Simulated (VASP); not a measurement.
# Bi2Se3 (R-3m) in VASP: electric field gradients with PBE

Aim: the electric field gradients of Bi2Se3 with PBE.

All numbers are computed with VASP 6.6.1; they aren't measurements. Logs are shortened: lines on timing, memory, paths and dates and some standing lists are left out, and cuts for length are marked.

## 1. The cell of the first run

It takes space group R-3m (No. 166, trigonal). Conventional cell: a = 4.188 Å, b = 4.188 Å, c = 31.158 Å, α = 90.00°, β = 90.00°, γ = 120.00°. Bi (site symmetry 3m) has 6 Se at 2.88 to 3.11 Å within 3.8 Å. Within 4.3 Å of Se (site symmetry -3m) lie 6 Bi at 3.11 Å and 12 Se at 4.19 to 4.27 Å. Se (site symmetry 3m) has 3 Bi at 2.88 Å within 3.8 Å.

## 2. Electric field gradients, PBE

INCAR reads:

```
PREC = Accurate ; ENCUT = 520
EDIFF = 1E-8 ; ISMEAR = -1
SIGMA = 0.05 ; LREAL = False
LASPH = True ; NELM = 100
ALGO = Normal ; ISIF = 2
LWAVE = False ; LCHARG = False
GGA = PE ; LEFG = True
NBANDS = 32
```

KPOINTS reads:

```
Automatic mesh
0
Gamma
  10 10 10
```

POSCAR reads:

```
Bi2Se3
1.0
    2.0941131259      1.2090367769     10.3859923634
   -2.0941131259      1.2090367769     10.3859923634
    0.0000000000     -2.4180735539     10.3859923634
Bi Se
2 3
Direct
    0.3958628137      0.3958628137      0.3958628137
    0.6041371863      0.6041371863      0.6041371863
    0.0000000000      0.0000000000      0.0000000000
    0.2205449535      0.2205449535      0.2205449535
    0.7794550465      0.7794550465      0.7794550465
```

Potentials or basis: VASP PAW PBE potentials, release 64 (Bi_d, Se).

Started as:

```sh
$ cat potpaw_PBE.64/Bi_d/POTCAR potpaw_PBE.64/Se/POTCAR > POTCAR
$ mpirun -np 1 vasp_std > vasp.out
```

OUTCAR:

```text
PREC = Accurate
   ENCUT = 520
   EDIFF = 1E-8
   ISMEAR = -1
   LREAL = False
   LASPH = True
   NELM = 100
   ISIF = 2
   GGA = PE

 ion  position               nearest neighbor table
   1  0.396  0.396  0.396-   5 2.88   5 2.88   5 2.88   3 3.11   3 3.11   3 3.11
   2  0.604  0.604  0.604-   4 2.88   4 2.88   4 2.88   3 3.11   3 3.11   3 3.11
   3  0.000  0.000  0.000-   2 3.11   1 3.11   2 3.11   2 3.11   1 3.11   1 3.11
   4  0.221  0.221  0.221-   2 2.88   2 2.88   2 2.88
   5  0.779  0.779  0.779-   1 2.88   1 2.88   1 2.88

  LATTYP: Found a trigonal (rhomboedric) cell.
 ALAT       =    10.6637665524
 COS(alpha) =     0.9228725424

  Lattice vectors:

 A1 = (   2.0941131259,   1.2090367769,  10.3859923634)
 A2 = (  -2.0941131259,   1.2090367769,  10.3859923634)
 A3 = (   0.0000000000,  -2.4180735539,  10.3859923634)

Analysis of symmetry for initial positions (statically):
=====================================================================
 Subroutine PRICEL returns:
 Original cell was already a primitive cell.

 Routine SETGRP: Setting up the symmetry group for a
 trigonal (rhombohedral) supercell.

 Subroutine GETGRP returns: Found 12 space group operations
 (whereof 12 operations were pure point group operations)
 out of a pool of 12 trial point group operations.

The static configuration has the point symmetry D_3d.

Analysis of symmetry for dynamics (positions and initial velocities):
=====================================================================
 Subroutine PRICEL returns:
 Original cell was already a primitive cell.

 Routine SETGRP: Setting up the symmetry group for a
 trigonal (rhombohedral) supercell.

 Subroutine GETGRP returns: Found 12 space group operations
 (whereof 12 operations were pure point group operations)
 out of a pool of 12 trial point group operations.

The dynamic configuration has the point symmetry D_3d.

 Subroutine INISYM returns: Found 12 space group operations
 (whereof 12 operations are pure point group operations),
 and found     1 'primitive' translations

----------------------------------------------------------------------------------------

                                     Primitive cell

  volume of cell :     157.7753

  direct lattice vectors                    reciprocal lattice vectors
     2.094113126  1.209036777 10.385992363     0.238764560  0.137850783  0.032094510
    -2.094113126  1.209036777 10.385992363    -0.238764560  0.137850783  0.032094510
     0.000000000 -2.418073554 10.385992363     0.000000000 -0.275701566  0.032094510

  length of vectors
    10.663766552 10.663766552 10.663766552     0.277563346  0.277563346  0.277563346

  position of ions in fractional coordinates (direct lattice)
     0.395862814  0.395862814  0.395862814
     0.604137186  0.604137186  0.604137186
     0.000000000  0.000000000  0.000000000
     0.220544954  0.220544954  0.220544954
     0.779455046  0.779455046  0.779455046

  ion indices of the primitive-cell ions
   primitive index   ion index
                 1           1
                 2           2
                 3           3
                 4           4
                 5           5

----------------------------------------------------------------------------------------

 KPOINTS: Automatic mesh

Automatic generation of k-mesh.
 Grid dimensions read from file:
 generate k-points for:   10   10   10

 Generating k-lattice:

  Cartesian coordinates                     Fractional coordinates (reciprocal lattice)
     0.023876456  0.013785078  0.003209451     0.100000000 -0.000000000 -0.000000000
[... 46 lines left out ...]
   ions per type =               2   3
   NGX,Y,Z   is equivalent  to a cutoff of  12.47, 12.47, 12.47 a.u.
   NGXF,Y,Z  is equivalent  to a cutoff of  24.94, 24.94, 24.94 a.u.
 SYSTEM =  unknown system
   PREC   = accura    normal or accurate (medium, high low for compatibility)
   ISTART =      0    job   : 0-new  1-cont  2-samecut
   ICHARG =      2    charge: 1-file 2-atom 10-const
   ISPIN  =      1    spin polarized calculation?
   LNONCOLLINEAR =      F non collinear calculations
   LSORBIT =      F    spin-orbit coupling
   LASPH  =      T    aspherical Exc in radial PAW
   ENCUT  =  520.0 eV  38.22 Ry    6.18 a.u.  19.83 19.83 19.83*2*pi/ulx,y,z
   NELM   =    100;   NELMIN=  2; NELMDL= -5     # of ELM steps
   EDIFF  = 0.1E-07   stopping-criterion for ELM
   LREAL  =      F    real-space projection
   EDIFFG = 0.1E-06   stopping-criterion for IOM
   NSW    =      0    number of steps for IOM
   IBRION =     -1    ionic relax: 0-MD 1-quasi-New 2-CG
   NFREE  =      0    steps in history (QN), initial steepest desc. (CG)
   ISIF   =      2    stress and relaxation
   ISYM   =      2    0-nonsym 1-usesym 2-fastsym
   POTIM  = 0.5000    time-step for ionic-motion
   TEBEG  =    0.0;   TEEND  =   0.0 temperature during run
   PSTRESS=    0.0 pullay stress
   NELECT =      48.0000    total number of electrons
   NUPDOWN=      -1.0000    fix difference up-down
   EMIN   =  10.00;   EMAX   =-10.00  energy-range for DOS
   EFERMI =   0.00;   METHOD = LEGACY
   ISMEAR =    -1;   SIGMA  =   0.05  broadening in eV -4-tet -1-fermi 0-gaus
   EFERMI_NEDOS =   21; number of points for ismear=-14 and -15
   IALGO  =     38    algorithm
   IMIX   =      4    mixing-type and parameters
     AMIX     =   0.40;   BMIX     =  1.00
     AMIX_MAG =   1.60;   BMIX_MAG =  1.00
  volume/ion in A,a.u.               =      31.56       212.94
  Fermi-wavevector in a.u.,A,eV,Ry     =   1.101055  2.080692 16.494638  1.212322
  Thomas-Fermi vector in A             =   2.237476
   LORBIT       =      0    0 simple, 1 ext, 2 COOP (PROOUT), +10 PAW based schemes
   GGA     = PE    functional components
   LHFCALC =     F    Hartree Fock is set to
   AEXX    =    0.0000 exact exchange contribution
   IVDW    =     0    specifies the selected vdW correction
   LEPSILON=     F    determine dielectric tensor
   LRPA    =     F    only Hartree local field effects (RPA)
 non-spin polarized calculation
  energy-cutoff  :      520.00
  volume of cell :      157.78
 maximum number of plane-waves:      4281
   NGX = 39   NGY = 39   NGZ = 39

 number of electron      47.9999995 magnetization

 Free energy of the ion-electron system (eV)
  ---------------------------------------------------
  ext. energy  EPLUGINS =         0.00000000
  ---------------------------------------------------
  free energy    TOTEN  =       -20.23921379 eV

  energy without entropy =      -20.23918962  energy(sigma->0) =      -20.23920171

 E-fermi :   3.8333     XC(G=0):  -8.9085

 val. band max:        3.4308539523   @ k =   0.0000   0.0000   0.0000
 cond. band min:       4.1109872613   @ k =   0.0000   0.0000   0.0000
 fundamental gap:      0.6801333089
 Fermi energy:         3.8332947709

 k-point     1 :       0.0000    0.0000    0.0000
  band No.  band energies     occupation
      1     -19.2465      2.00000
      2     -19.2465      2.00000
      3     -19.2452      2.00000
      4     -19.2452      2.00000
      5     -19.2415      2.00000
      6     -19.2394      2.00000
[... 829 lines left out ...]
     31       8.4517      0.00000
     32      10.2973      0.00000

 [... further k-points ...]

------------------------ aborting loop because EDIFF is reached ----------------------------------------

  FORCE on cell =-STRESS in cart. coord.  units (eV):
  Direction    XX          YY          ZZ          XY          YZ          ZX
  --------------------------------------------------------------------------------------
  -------------------------------------------------------------------------------------
  Total        0.0383807      0.0383807      0.0305438      0.0000000     -0.0000000      0.0000000
  in kB        0.3897482      0.3897482      0.3101663      0.0000000     -0.0000000      0.0000000
  external PRESSURE =       0.3632209 kB  Pullay stress =       0.0000000 kB

 VOLUME and BASIS-vectors are now :
 -----------------------------------------------------------------------------
  energy-cutoff  :      520.00
  volume of cell :      157.78
      direct lattice vectors                 reciprocal lattice vectors
     2.094113126  1.209036777 10.385992363     0.238764560  0.137850783  0.032094510
    -2.094113126  1.209036777 10.385992363    -0.238764560  0.137850783  0.032094510
     0.000000000 -2.418073554 10.385992363     0.000000000 -0.275701566  0.032094510

 POSITION                                       TOTAL-FORCE (eV/Angst)
 -----------------------------------------------------------------------------------
      0.00000     -0.00000     12.33428         0.000000     -0.000000      0.020442
      0.00000     -0.00000     18.82369         0.000000      0.000000     -0.020442
      0.00000      0.00000      0.00000         0.000000      0.000000      0.000000
      0.00000     -0.00000      6.87173         0.000000     -0.000000      0.009524
      0.00000     -0.00000     24.28624         0.000000      0.000000     -0.009524
 -----------------------------------------------------------------------------------
    total drift:                               -0.000000     -0.000000     -0.000000

  FREE ENERGIE OF THE ION-ELECTRON SYSTEM (eV)
  ---------------------------------------------------
  free  energy   TOTEN  =       -20.2392137949 eV

  energy  without entropy=      -20.2391896162  energy(sigma->0) =      -20.23920171

 Electric field gradients (V/A^2)
---------------------------------------------------------------------
 ion       V_xx      V_yy      V_zz      V_xy      V_xz      V_yz
---------------------------------------------------------------------
   1      -1.926    -1.926     3.852     0.000    -0.000     0.000
   2      -1.926    -1.926     3.852     0.000     0.000     0.000
   3     -35.399   -35.399    70.798     0.000    -0.000     0.000
   4      18.208    18.208   -36.416     0.000     0.000     0.000
   5      18.208    18.208   -36.416    -0.000     0.000     0.000
---------------------------------------------------------------------

 Electric field gradients after diagonalization (V/A^2)
 (convention: |V_zz| > |V_xx| > |V_yy|)
----------------------------------------------------------------------
 ion       V_xx      V_yy      V_zz     asymmetry (V_yy - V_xx)/ V_zz
----------------------------------------------------------------------
   1      -1.926    -1.926     3.852       0.000
   2      -1.926    -1.926     3.852       0.000
   3     -35.399   -35.399    70.798       0.000
   4      18.208    18.208   -36.416       0.000
   5      18.208    18.208   -36.416       0.000
----------------------------------------------------------------------

           NMR quadrupolar parameters

 Cq : quadrupolar parameter    Cq=e*Q*V_zz/h
 eta: asymmetry parameters     (V_yy - V_xx)/ V_zz
 Q  : nuclear electric quadrupole moment in mb (millibarn)
----------------------------------------------------------------------
 ion       Cq(MHz)       eta       Q (mb)
----------------------------------------------------------------------
   1       0.009       0.000       1.000
   2       0.009       0.000       1.000
   3       0.171       0.000       1.000
   4      -0.088       0.000       1.000
   5      -0.088       0.000       1.000
----------------------------------------------------------------------
```

Wall time 82 min (1 thread of Intel Xeon Platinum 8259CL at 2.50GHz (Skylake/Cascade Lake), shared host); peak memory 1.2 GiB.

What came out:

- Free energy: -20.2392 eV
- Pressure: 0.0 GPa
- Largest force: 0.020 eV/Å
- Band gap on the k mesh: 0.68 eV
- Largest electric field gradient by atom: Bi +3.9; Se +70.8, -36.4 (each value once) V/Å²

Forces in eV/Å, atoms in the order of the input:
```
Bi   0.000  0.000  0.020
Bi   0.000  0.000 -0.020
Se   0.000  0.000  0.000
Se   0.000  0.000  0.010
Se   0.000  0.000 -0.010
```

Levels at points of the mesh, in eV from the valence-band top:
```csv
k point,band 22,band 23,band 24,band 25,band 26,band 27
"(0.00, 0.00, 0.00)",-0.74,-0.74,0.00,0.68,1.96,1.96
"(0.50, 0.00, 0.00)",-1.26,-0.83,-0.43,1.41,2.59,3.15
"(0.50, 0.50, 0.00)",-1.08,-0.94,-0.77,1.71,2.50,2.81
"(0.50, 0.50, 0.50)",-0.78,-0.78,-0.26,0.83,2.05,2.05
```

Electric field gradients, principal values (V/Å²):
```csv
atom,least,middle,greatest (by size)
1 Bi,-1.926,-1.926,3.852
2 Bi,-1.926,-1.926,3.852
3 Se,-35.399,-35.399,70.798
4 Se,18.208,18.208,-36.416
5 Se,18.208,18.208,-36.416
```

Caveat: without QUAD_EFG the Cq values of the log hold for a quadrupole moment of 1 mb, not for the nuclei; spin-orbit coupling is left out, which moves the levels of the heavy elements. A k mesh can miss the band edges.
